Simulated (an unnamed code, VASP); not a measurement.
## Cross-check of CaS (Oldhamite) between VASP and the unnamed code

Wanted: the spread between two codes on one cell, functional and k mesh. The cell is taken from a series of runs on this material, whose earlier steps may have relaxed, scaled, displaced or heated it; both programs get it as it stands.

Calculated with the unnamed code; plane waves, with VASP 6.6.1 beside it; BLYP with D3(BJ).

## (1) Starting point

It takes space group Fm-3m (No. 225, cubic). Conventional cell: a = 5.686 Å, b = 5.686 Å, c = 5.686 Å, α = 90.00°, β = 90.00°, γ = 90.00°. Nearest to Ca lie 6 S at 2.84 Å. Nearest to S lie 6 Ca at 2.84 Å. Farther neighbours and most contacts between anions are not listed.

## (2) the unnamed code: relaxation of cell and atoms, BLYP with D3(BJ)

The unnamed code runs on its default PAW (the set named soft_2) files.

The relaxed volume is the usual yardstick between codes: in a stiff, nearly cubic crystal its relative difference is about their pressure difference at one cell divided by the bulk modulus.

The input, input.yaml:

```yaml
crystal:
  lattice:
    - [0.0, 2.843, 2.843]
    - [2.843, 0.0, 2.843]
    - [2.843, 2.843, 0.0]
  atoms:
    - { symbol: Ca, position: [0.0, 0.0, 0.0] }
    - { symbol: S, position: [0.5, 0.5, 0.5] }
kpoints:
  mp_grid: { grid: [8, 8, 8] }
hamiltonian:
  xc: blyp
  dispersion: d3bj
scf:
  occupations: { method: gaussian, width: 0.02 }
output:
  forces: true
  stress: true
  eigenvalues: true
relax:
  adjacent_minimum: "off"
  f_tol: 0.005
  max_steps: 60
  cell: { stress_tol: 0.03 }
```

Started as:

```console
$ dft run input.yaml --threads 4 --pin off --max-ram 8192MiB --backend cpu --events-out ev --progress --plain --runs-dir out
```

Numbers of over 12 decimals in the logs are rounded to 6 here.

The program printed:

```text
Engine: dft, x86_64-unknown-linux-gnu
Pseudopotentials: kind: paw
Pseudopotential: Ca, paw, valence charge 10, recommended cutoff 420 eV (normal), Ca.paw
Pseudopotential: S, paw, valence charge 6, recommended cutoff 420 eV (normal), S.paw
Functional definition: BLYP
  parameter beta = 0.0042
  parameter a = 0.04918
  parameter b = 0.132
  parameter c = 0.2533
  parameter d = 0.349
  exchange = b88_x(beta = beta)
  correlation = lyp_c(a = a, b = b, c = c, d = d)
Crystal: 2 atoms, lattice volume = 45.958 Å³
Basis set: ecut = 420 eV, 893 PW (Γ), exchange–correlation on 54×54×54 points (8 copies of the dense FFT grid, shifted against one another)
Bands: 12, of which v1, the nominal top of the filled ones, is band 8 counted from 1 (7 counted from 0)
Symmetry: 48 space group operations
Space group: Fm-3m (ITA 225), of the structure as read, at distance tolerance 3.6e-5 Å
k-points: 29 of 512
Non-local potential: Ca, projectors of the file, l = 0: 3, l = 1: 2, l = 2: 2
Non-local potential: S, projectors of the file, l = 0: 2, l = 1: 2, l = 2: 2
PAW form: soft (Blöchl's): semilocal exchange-correlation on the pseudo side does not see the compensation charge
PAW frozen core: Ca, regenerated for the run's functional, and the local potential with it (the file was generated under x = pbe(κ = 0.804, μ = 0.219515), c = pbe(β = 0.066725))
PAW frozen core: S, regenerated for the run's functional, and the local potential with it (the file was generated under x = pbe(κ = 0.804, μ = 0.219515), c = pbe(β = 0.066725))
PAW one-centre angular grid: Ca, 110 points (default); XC on 64 Gauss nodes
PAW one-centre angular grid: S, 110 points (default); XC on 64 Gauss nodes
Initial density: superposition of atomic densities (neutral atoms: chi_scale 0, normalization atom), corrected by the library's trained network
Initial wavefunctions: pseudopotential atomic-orbital guess
Functional: x = b88, c = lyp
SCF iter   1: F=—  HF=-2735.383236 eV  |F-HF|=—  |Δ(HF+E_count)|=         —  Δρ=7.19e-3  dr2=3.37e-2  ethr=1.77e-3  ⟨swp⟩=7.5  Hψ=2503  notcnv=0
preconditioner: auto → none  [insulator: Δε(μ)=2.583 eV  Ē_g=16.385 eV  σ=0.020 eV  W_gap=1.00  n_scr=14 (ndim 8)  ℏωp=20.5 eV  f_vac=0.000  D(μ)=0.00/eV (n_scr^D=0)  ε∞_Penn≈2.6]
SCF iter   2: F=—  HF=-2735.373898 eV  |F-HF|=—  |Δ(HF+E_count)|=   9.34e-3  Δρ=2.22e-3  dr2=3.43e-3  ethr=2.10e-4  ⟨swp⟩=2.0  Hψ=800  notcnv=0
SCF iter   3: F=—  HF=-2735.372819 eV  |F-HF|=—  |Δ(HF+E_count)|=   1.08e-3  Δρ=7.66e-4  dr2=1.57e-4  ethr=2.14e-5  ⟨swp⟩=2.4  Hψ=604  notcnv=0
SCF iter   4: F=—  HF=-2735.372871 eV  |F-HF|=—  |Δ(HF+E_count)|=   5.25e-5  Δρ=2.28e-4  dr2=1.15e-5  ethr=9.81e-7  ⟨swp⟩=2.0  Hψ=656  notcnv=0
SCF iter   5: F=—  HF=-2735.372917 eV  |F-HF|=—  |Δ(HF+E_count)|=   4.55e-5  Δρ=4.46e-5  dr2=1.09e-6  ethr=7.17e-8  ⟨swp⟩=2.0  Hψ=544  notcnv=0
SCF iter   6: F=-2735.372916 eV  HF=-2735.372916 eV  |F-HF|=1.97e-9  |Δ(HF+E_count)|=   3.94e-7  Δρ=3.39e-6  dr2=4.50e-9  ethr=6.25e-10  ⟨swp⟩=3.1  Hψ=1448  notcnv=0
SCF 1 converged in 6 iterations: F = -2735.372916 eV  dr2 = 4.50e-9
  greatest PAW one-centre occupation: 0.996 electrons in one spin orbital (limit 2), on the Ca atom at site 0 (counted from 0), in its partial waves of l = 0
relax step   1: F+E_penalty+E_count = -2735.37291641 eV  Δ(F+E_penalty+E_count) = +0.000e0 eV  max|allowed force component| = 4.799e-30 eV/Å  Δτ_max = 0.0000 Å  P = -2.418 GPa  Ω = 45.958 Å³  (6 SCF iters, dr2 threshold 1.00e-7 eV, accepted)
[...]
relax step   2: F+E_penalty+E_count = -2735.38251310 eV  Δ(F+E_penalty+E_count) = -9.597e-3 eV  max|allowed force component| = 3.205e-30 eV/Å  Δτ_max = 0.0000 Å  P = +1.579 GPa  Ω = 43.096 Å³  energy of the carried Pulay correction = +1.260e-4 eV  (5 SCF iters, dr2 threshold 2.00e-7 eV, accepted)
[...]
relax step   3: F+E_penalty+E_count = -2735.38736785 eV  Δ(F+E_penalty+E_count) = -4.855e-3 eV  max|allowed force component| = 3.632e-30 eV/Å  Δτ_max = 0.0000 Å  P = -0.098 GPa  Ω = 44.183 Å³  energy of the carried Pulay correction = +7.720e-5 eV  (5 SCF iters, dr2 threshold 2.00e-7 eV, accepted)
[...]
relax step   4: F+E_penalty+E_count = -2735.38739132 eV  Δ(F+E_penalty+E_count) = -2.346e-5 eV  max|allowed force component| = 8.053e-31 eV/Å  Δτ_max = 0.0000 Å  P = -0.003 GPa  Ω = 44.118 Å³  energy of the carried Pulay correction = +8.009e-5 eV  (4 SCF iters, dr2 threshold 2.40e-8 eV, accepted)
[...]
relax step   5: F+E_penalty+E_count = -2735.38731294 eV  Δ(F+E_penalty+E_count) = +7.837e-5 eV  max|allowed force component| = 2.482e-30 eV/Å  Δτ_max = 0.0000 Å  P = -0.003 GPa  Ω = 44.118 Å³  stress off target by 3.40e-3 GPa  SCF on the basis re-selected at this cell (its energy is not comparable with the rows above)  (6 SCF iters)
basis re-selected at this cell: Δ(F+E_penalty+E_count) = +7.837e-5 eV, ΔP = -0.000 GPa vs the last step (what re-selecting the basis moved, of the pressure what is left beyond the Pulay correction that the steps carried, after the strain that the cell walked since its last selection, with what the two solves' SCF thresholds leave and, on support functions, any second-order correction that the steps lacked; it is no m [...]
SCF converged after 6 iterations
Free energy (F): -2735.387313 eV
Harris-Foulkes:  -2735.387313 eV  (|F-HF|=3.64e-12)
Internal energy: -2735.387313 eV  (E = F + TS)
E sigma→0 (E₀):  -2735.387313 eV
Fermi energy:    8.014358 eV
--- Per-component energies (eV) ---
  E_band       = -121.218320
  E_kinetic    = 389.483998
  E_local      = -807.647081  (includes V_loc(G=0)·N_el)
  E_nonlocal   = 93.443054
  E_hartree    = 265.738634
  E_xc         = -234.591121
  E_vxc        = -257.725369  (∫ρ·V_xc dr)
  E_paw        = -1472.015509  (= ΣΔE_a)
  E_vpaw       = -70.250205  (= ΣTr[D̂ρ^β])
  E_aug_tail   = -0.000005  (compensation charges beyond the density's cutoff)
  E_ewald      = -968.229026
  E_disp       = -1.605805  (pairwise vdW)
  E_core_change = 0.035547  (= ΣΔE_core)
  E_smearing   = -0.000000  (= −TS)
  E_closure    = -0.000000  (closes the sum)
  Σ components = -2735.387313   (vs F -2735.387313, Δ=0.00e0)
--- Forces (eV/Å), atoms counted from 1 ---
  atom   1  Ca    -0.00000000    -0.00000000    -0.00000000
  atom   2  S      0.00000000    -0.00000000    -0.00000000
  max |Σ_I F_I| component: 3.98e-30 eV/Å
--- Stress (GPa, compression-positive) ---
       -0.003396      -0.000000      -0.000000
        0.000000      -0.003396      -0.000000
       -0.000000      -0.000000      -0.003396
  P = ⅓ Tr σ = -0.0034 GPa (-0.034 kbar)
--- Band table (eV; the first three rows and the last of 29) ---
  k-point 0: bands = [... 4 lower, -4.6179, 6.8361, 6.8361, 6.8361, 10.9560, 10.9560, 10.9560, 11.4782]
  k-point 1: bands = [... 4 lower, -4.5010, 6.1740, 6.5900, 6.5900, 11.0286, 11.1901, 11.1901, 11.9672]
  k-point 2: bands = [... 4 lower, -4.2043, 4.9846, 6.1122, 6.1122, 11.2261, 11.7826, 11.7826, 13.0455]
  k-point 28: bands = [... 4 lower, -3.8369, 5.0406, 5.0406, 5.2189, 11.7048, 11.7048, 12.8996, 13.2994]
--- Relaxed structure (4 steps of the walk, 4 accepted, 1 SCFs on fresh bases) ---
  F+E_penalty+E_count = -2735.38731294 eV   max|allowed force component| = 2.482e-30 eV/Å   (the final SCF, on the basis selected at the relaxed cell)
  cell:  # Å, volume = 44.1184 Å³
    - [0, 2.804549, 2.804549]
    - [2.804549, 0, 2.804549]
    - [2.804549, 2.804549, 0]
  atoms:
    - { symbol: Ca, position: [0, 0, 0] }
    - { symbol: S, position: [0.5, 0.5, 0.5] }
```

Wall time 1.5 s (4 threads of Intel Xeon 6975P-C (Granite Rapids), shared host); peak memory 0.39 GiB.

## (3) VASP: relaxation of cell and atoms, BLYP with D3(BJ)

The same cell, functional (in two slightly different forms), mesh and smearing now go to VASP, with its own data sets.

Lines of VASP's logs that name or quote its potential files are left out.

The input, INCAR:

```
  PREC = Accurate
  ENCUT = 600
  EDIFF = 1E-6
  ISMEAR = 0
  SIGMA = 0.02
  LREAL = F
  LASPH = T
  NELM = 80
  ALGO = Normal
  ISIF = 3
  LWAVE = F
  LCHARG = F
  GGA = B5
  ALDAX = 1.0
  AGGAX = 1.0
  AGGAC = 1.0
  ALDAC = 0.0
  IVDW = 12
  VDW_S6 = 1.0
  VDW_S8 = 2.6996
  VDW_A1 = 0.4298
  VDW_A2 = 4.2359
  IBRION = 2
  NSW = 80
  EDIFFG = -0.005
```

The input, POSCAR:

```
CaS
1.0
    0.0000000000      2.8430000000      2.8430000000
    2.8430000000      0.0000000000      2.8430000000
    2.8430000000      2.8430000000      0.0000000000
Ca S
1 1
Direct
    0.0000000000      0.0000000000      0.0000000000
    0.5000000000      0.5000000000      0.5000000000
```

The input, KPOINTS:

```
regular mesh
0
Gamma
  8 8 8
```

Potentials, in the order of the species: Ca_sv and S (PBE family, release 64).

Started as:

```console
$ mpirun -np 1 vasp_std > vasp.out
```

The program printed:

```text
[banner, memory and clock lines left out]
POSCAR found type information on POSCAR CaS
 POSCAR found :  2 types and       2 ions
|                                                                             |
|                                                                             |
|     You enforced a specific xc type in the INCAR file but a different       |
|     [... a line on the potential file left out ...]
|     I HOPE YOU KNOW WHAT YOU ARE DOING!                                     |
|                                                                             |

 LDA part: xc-table for (Slater(with rela. corr.)+VWN5), standard interpolation
 POSCAR, INCAR and KPOINTS ok, starting setup
 FFT: planning ... GRIDC
 FFT: planning ... GRID_SOFT
 FFT: planning ... GRID
 WAVECAR not read
 entering main loop
N       E                     dE             d eps       ncg     rms          rms(c)
DAV:   1     0.121190928506E+03    0.12119E+03   -0.85995E+03   696   0.141E+03
DAV:   2    -0.371693341446E+01   -0.12491E+03   -0.11915E+03   784   0.300E+02
DAV:   3    -0.956998220214E+01   -0.58530E+01   -0.58086E+01   904   0.632E+01
DAV:   4    -0.985615943859E+01   -0.28618E+00   -0.28591E+00  1248   0.122E+01
DAV:   5    -0.985860857005E+01   -0.24491E-02   -0.24490E-02   876   0.120E+00    0.491E+00
DAV:   6    -0.948298711581E+01    0.37562E+00   -0.10273E+00   856   0.487E+00    0.348E+00
DAV:   7    -0.947358534279E+01    0.94018E-02   -0.20661E-01  1116   0.266E+00    0.222E+00
DAV:   8    -0.947914717209E+01   -0.55618E-02   -0.28919E-02   860   0.163E+00    0.206E-01
DAV:   9    -0.947860351392E+01    0.54366E-03   -0.42700E-03   880   0.521E-01    0.110E-01
DAV:  10    -0.947878956753E+01   -0.18605E-03   -0.73730E-04  1104   0.229E-01    0.467E-02
DAV:  11    -0.947881163595E+01   -0.22068E-04   -0.60354E-05   884   0.878E-02    0.949E-03
DAV:  12    -0.947881614455E+01   -0.45086E-05   -0.10250E-05   892   0.325E-02    0.556E-03
DAV:  13    -0.947881632407E+01   -0.17952E-06   -0.78377E-07   648   0.967E-03
   1 F= -.11018968E+02 E0= -.11018968E+02  d E =-.110190E+02
       N       E                     dE             d eps       ncg     rms          rms(c)
DAV:   1    -0.960921732156E+01   -0.13040E+00   -0.54467E+00   744   0.249E+01    0.319E+00
DAV:   2    -0.945509400439E+01    0.15412E+00   -0.39546E-01   776   0.669E+00    0.130E+00
DAV:   3    -0.941208812204E+01    0.43006E-01   -0.17945E-01  1244   0.392E+00    0.651E-01
DAV:   4    -0.941381933088E+01   -0.17312E-02   -0.35130E-03   892   0.694E-01    0.370E-01
DAV:   5    -0.941536650655E+01   -0.15472E-02   -0.70441E-03  1124   0.287E-01    0.712E-02
DAV:   6    -0.941529102397E+01    0.75483E-04   -0.10121E-04   892   0.794E-02    0.489E-02
DAV:   7    -0.941525822891E+01    0.32795E-04   -0.18584E-04  1100   0.760E-02    0.289E-02
DAV:   8    -0.941525434298E+01    0.38859E-05   -0.78798E-06   860   0.218E-02    0.198E-02
DAV:   9    -0.941525327518E+01    0.10678E-05   -0.78187E-06  1132   0.230E-02    0.256E-03
DAV:  10    -0.941525311084E+01    0.16434E-06   -0.20310E-07   504   0.425E-03
   2 F= -.11030157E+02 E0= -.11030157E+02  d E =-.111898E-01
       N       E                     dE             d eps       ncg     rms          rms(c)
DAV:   1    -0.943863623017E+01   -0.23383E-01   -0.21622E-01   744   0.509E+00    0.593E-01
DAV:   2    -0.943295487122E+01    0.56814E-02   -0.16100E-02   812   0.130E+00    0.267E-01
DAV:   3    -0.943114878050E+01    0.18061E-02   -0.76648E-03  1196   0.816E-01    0.116E-01
DAV:   4    -0.943120471345E+01   -0.55933E-04   -0.16095E-04   864   0.153E-01    0.718E-02
DAV:   5    -0.943125825534E+01   -0.53542E-04   -0.28426E-04  1128   0.616E-02    0.155E-02
DAV:   6    -0.943125769194E+01    0.56340E-06   -0.97704E-06  1228   0.182E-02
   3 F= -.11030935E+02 E0= -.11030935E+02  d E =-.119674E-01
[... lines that VASP prints between these steps are left out, but for these:]
 reached required accuracy - stopping structural energy minimisation
```

Hardware: 1 MPI rank of an x86-64 processor (model not recorded), shared host.

OUTCAR, selected parts (step 3):

```text
 ion  position               nearest neighbor table
   1  0.000  0.000  0.000-   2 2.84   2 2.84   2 2.84   2 2.84   2 2.84   2 2.84
   2  0.500  0.500  0.500-   1 2.84   1 2.84   1 2.84   1 2.84   1 2.84   1 2.84

----------------------------------------------------------------------------------------

  volume of cell :      45.9579

  direct lattice vectors                    reciprocal lattice vectors
     0.000000000  2.843000000  2.843000000    -0.175870559  0.175870559  0.175870559
     2.843000000  0.000000000  2.843000000     0.175870559 -0.175870559  0.175870559
     2.843000000  2.843000000  0.000000000     0.175870559  0.175870559 -0.175870559

 Following reciprocal coordinates:
            Coordinates               Weight
  0.000000  0.000000  0.000000      1.000000
  0.125000  0.000000  0.000000      8.000000
  0.250000  0.000000  0.000000      8.000000
  0.375000  0.000000  0.000000      8.000000
  0.500000  0.000000  0.000000      4.000000
  0.125000  0.125000  0.000000      6.000000
  0.250000  0.125000  0.000000     24.000000
  0.375000  0.125000  0.000000     24.000000
  0.500000  0.125000  0.000000     24.000000
 -0.375000  0.125000  0.000000     24.000000
 -0.250000  0.125000  0.000000     24.000000
 -0.125000  0.125000  0.000000     12.000000
  0.250000  0.250000  0.000000      6.000000
  0.375000  0.250000  0.000000     24.000000
  0.500000  0.250000  0.000000     24.000000
[...]
2     -16.9441      2.00000
      3     -16.7936      2.00000
      4     -16.7854      2.00000
      5      -7.1680      2.00000
      6       0.4701      2.00000
      7       2.0561      2.00000
      8       2.2326      2.00000
      9       8.3991      0.00000
     10       9.5505      0.00000
     11       9.6656      0.00000
     12      10.0199      0.00000

 k-point    10 :      -0.3750    0.1250    0.0000
  band No.  band energies     occupation
      1     -35.6631      2.00000
      2     -16.9359      2.00000
      3     -16.7982      2.00000
      4     -16.7794      2.00000
      5      -7.2037      2.00000
      6       0.5556      2.00000
      7       2.1402      2.00000
      8       2.2087      2.00000
      9       8.5401      0.00000
     10       9.1821      0.00000
     11       9.5018      0.00000
     12      10.1380      0.00000

 k-point    11 :      -0.2500    0.1250    0.0000
  band No.  band energies     occupation
      1     -35.6671      2.00000
      2     -16.8873      2.00000
      3     -16.7943      2.00000
      4     -16.7714      2.00000
      5      -7.4434      2.00000
      6       1.1638      2.00000
      7       2.4284      2.00000
      8       2.4940      2.00000
      9       8.0091      0.00000
     10       8.4441      0.00000
     11       9.1077      0.00000
     12       9.2794      0.00000

 k-point    12 :      -0.1250    0.1250    0.0000
  band No.  band energies     occupation
      1     -35.6721      2.00000
      2     -16.8281      2.00000
      3     -16.7814      2.00000
      4     -16.7661      2.00000
      5      -7.7269      2.00000
      6       2.0397      2.00000
      7       2.8161      2.00000
      8       2.9626      2.00000
      9       7.7368      0.00000
     10       7.9076      0.00000
     11       8.3906      0.00000
     12       8.4112      0.00000

 [... further k-points ...]

------------------------ aborting loop because EDIFF is reached ----------------------------------------

 Edisp (eV)   -1.59968

 E8    (eV) :    -1.1824

  FORCE on cell =-STRESS in cart. coord.  units (eV):
  Direction    XX          YY          ZZ          XY          YZ          ZX
  --------------------------------------------------------------------------------------
  augment     9.87119     9.87119     9.87119    -0.00000    -0.00000    -0.00000
  -------------------------------------------------------------------------------------
  Total       0.00495     0.00495     0.00495     0.00000     0.00000     0.00000
  in kB       0.17899     0.17899     0.17899     0.00000     0.00000     0.00000
  external pressure =        0.18 kB  Pullay stress =        0.00 kB

 VOLUME and BASIS-vectors are now :
 -----------------------------------------------------------------------------
  energy-cutoff  :      600.00
  volume of cell :       44.28
      direct lattice vectors                 reciprocal lattice vectors
     0.000000000  2.807948266  2.807948266    -0.178065959  0.178065959  0.178065959
     2.807948266  0.000000000  2.807948266     0.178065959 -0.178065959  0.178065959
     2.807948266  2.807948266  0.000000000     0.178065959  0.178065959 -0.178065959

 POSITION                                       TOTAL-FORCE (eV/Angst)
 -----------------------------------------------------------------------------------
      0.00000      0.00000      0.00000         0.000000     -0.000000      0.000000
      2.80795      2.80795      2.80795         0.000000      0.000000     -0.000000
 -----------------------------------------------------------------------------------
    total drift:                                0.000000     -0.000000     -0.000000

  FREE ENERGIE OF THE ION-ELECTRON SYSTEM (eV)
  ---------------------------------------------------
  free  energy   TOTEN  =       -11.0309350674 eV

  energy  without entropy=      -11.0309350674  energy(sigma->0) =      -11.03093507

 reached required accuracy - stopping structural energy minimisation

[... 12 further parts left out ...]
```

## (4) Side by side

Known differences besides the potentials themselves: the cutoff is 420 eV in the unnamed code and 600 eV in VASP; the unnamed code makes its cores anew for this functional, VASP keeps those of its PBE data sets; VASP's log shows a relativistic correction to its local exchange, the unnamed code's none; the unnamed code adds a Pulay correction to the stress that steers its cell, VASP none. Total energies have different zeros and are not compared.

Compared:

```
                                         quantity  unnamed  VASP  difference
                                      volume (Å³)   44.12  44.28     -0.36 %
edge a after relaxation, in the typed setting (Å)   3.966  3.971     -0.12 %
```

## (5) Outcome

```yaml
difference_in_volume_relaxation_of_cell_and_atoms_blyp_with_d3_bj: -0.36 %
```

**Reading.** The difference in volume is -0.36 % (relaxation of cell and atoms, BLYP with D3(BJ)), within the 1.2 % picked in this series as the mark of a large difference, as far as the stopping tolerances let one tell. How closely two codes agree says nothing of how well the functional describes the real material.

[Lines on the potential files, build, host, timing and source positions are cut from VASP's logs without a mark.]

[Logs are printed without paths, hosts, clocks, repeated set-up lines and the standing remarks that a program may print on its own settings, such as how far it seeks lower states.]

[Hosts, paths, dates, database ids (printed as entryN), source tags and the programs' standing remarks are cut or masked in the printed files.]

[VASP runs that did not converge can be left out without a line of their own.]
